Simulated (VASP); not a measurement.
## CeZn2Ni: band structure with BLYP

CeZn2Ni:

```
Ce Zn Ni
1.0
     3.86439    0.00000    0.00000
     0.00000    3.86439    0.00000
     0.00000    0.00000    4.91927
Ce Zn Ni
1 2 1
Direct
  0.00000 0.00000 0.00000
  0.00000 0.50000 0.50000
  0.50000 0.00000 0.50000
  0.50000 0.50000 0.00000
```

The cell comes from a database or a generator and needn't be the stable form of this composition.

```json
{
  "Program": "VASP 6.6.1",
  "Task": "band structure",
  "Functional": "BLYP",
  "Potentials or basis": "VASP PAW PBE potentials, release 64 (Ce, Zn, Ni)",
  "Cutoff": "520 eV",
  "k mesh": "5 × 5 × 5",
  "Occupations": "fermi-dirac, width 0.05 eV",
  "Spin": "collinear spin, ferromagnetic start",
  "Starting moments": "[1.0, 0.0, 0.0, 1.0] μB",
  "Further INCAR settings": "ALGO = Normal; EDIFF = 1e-06"
}
```

```
Band gap along the path : none (metal or under the smearing width)
Net moment              : 0.37 μB per cell
```

Levels at the corners of the path, in eV from the Fermi level:
Spin up:
```csv
point,band 21,band 22,band 23,band 24,band 25,band 26
Γ,-0.69,-0.47,0.05,0.13,0.13,0.15
X,-1.48,-1.28,-0.59,0.01,0.25,0.29
X,-1.48,-1.28,-0.59,0.01,0.26,0.29
M,-2.02,-2.02,-1.84,0.10,0.20,0.20
M,-2.02,-2.02,-1.84,0.10,0.20,0.20
Γ,-0.69,-0.47,0.05,0.13,0.13,0.15
Γ,-0.69,-0.47,0.05,0.13,0.13,0.15
Z,-1.94,-0.06,0.12,0.17,0.17,0.32
Z,-1.94,-0.06,0.12,0.17,0.17,0.32
R,-1.67,-1.43,-0.89,0.26,0.29,0.39
R,-1.67,-1.43,-0.89,0.26,0.29,0.39
A,-1.35,-0.80,-0.75,-0.75,0.17,0.17
A,-1.35,-0.80,-0.75,-0.75,0.17,0.18
Z,-1.94,-0.06,0.12,0.17,0.17,0.32
X,-1.48,-1.28,-0.59,0.01,0.25,0.29
R,-1.67,-1.43,-0.89,0.26,0.29,0.39
M,-2.02,-2.02,-1.84,0.10,0.20,0.20
A,-1.35,-0.80,-0.75,-0.75,0.17,0.17
```
Spin down:
```csv
point,band 20,band 21,band 22,band 23,band 24,band 25,band 26,band 27
Γ,-1.84,-0.69,-0.38,0.24,0.30,0.30,0.36,0.36
X,-1.82,-1.48,-1.25,-0.50,0.15,0.44,0.47,0.59
X,-1.82,-1.48,-1.25,-0.50,0.15,0.44,0.47,0.59
M,-2.11,-2.00,-2.00,-1.88,0.30,0.41,0.41,0.56
M,-2.11,-2.00,-2.00,-1.88,0.30,0.41,0.41,0.56
Γ,-1.84,-0.69,-0.38,0.24,0.30,0.30,0.36,0.36
Γ,-1.84,-0.69,-0.38,0.24,0.30,0.30,0.36,0.36
Z,-2.13,-1.96,0.11,0.32,0.38,0.38,0.54,0.57
Z,-2.13,-1.96,0.11,0.32,0.38,0.38,0.54,0.57
R,-1.69,-1.68,-1.45,-0.83,0.45,0.47,0.58,0.63
R,-1.69,-1.68,-1.45,-0.83,0.45,0.47,0.58,0.62
A,-1.76,-1.37,-0.78,-0.78,-0.75,0.37,0.37,0.46
A,-1.76,-1.37,-0.78,-0.78,-0.75,0.37,0.37,0.46
Z,-2.13,-1.96,0.11,0.32,0.38,0.38,0.54,0.57
X,-1.82,-1.48,-1.25,-0.50,0.15,0.44,0.47,0.59
R,-1.69,-1.68,-1.45,-0.83,0.45,0.47,0.58,0.62
M,-2.11,-2.00,-2.00,-1.88,0.30,0.41,0.41,0.56
A,-1.76,-1.37,-0.78,-0.78,-0.75,0.37,0.37,0.46
```

It took 10 min on 1 thread of Intel(R) Xeon(R) Platinum 8488C (Sapphire Rapids) (shared host), peak memory 0.58 GiB.

Caveat: the log is that of the step along the path at fixed density, whose energy, stress, charges and moments have no meaning; the magnetic or orbital state may not be the lowest; spin-orbit coupling is left out, which moves the levels of the heavy elements; without U or exact exchange the f levels are misplaced, which can close gaps and shift moments and volumes. The state reached can hang on the start; a lower one may exist.
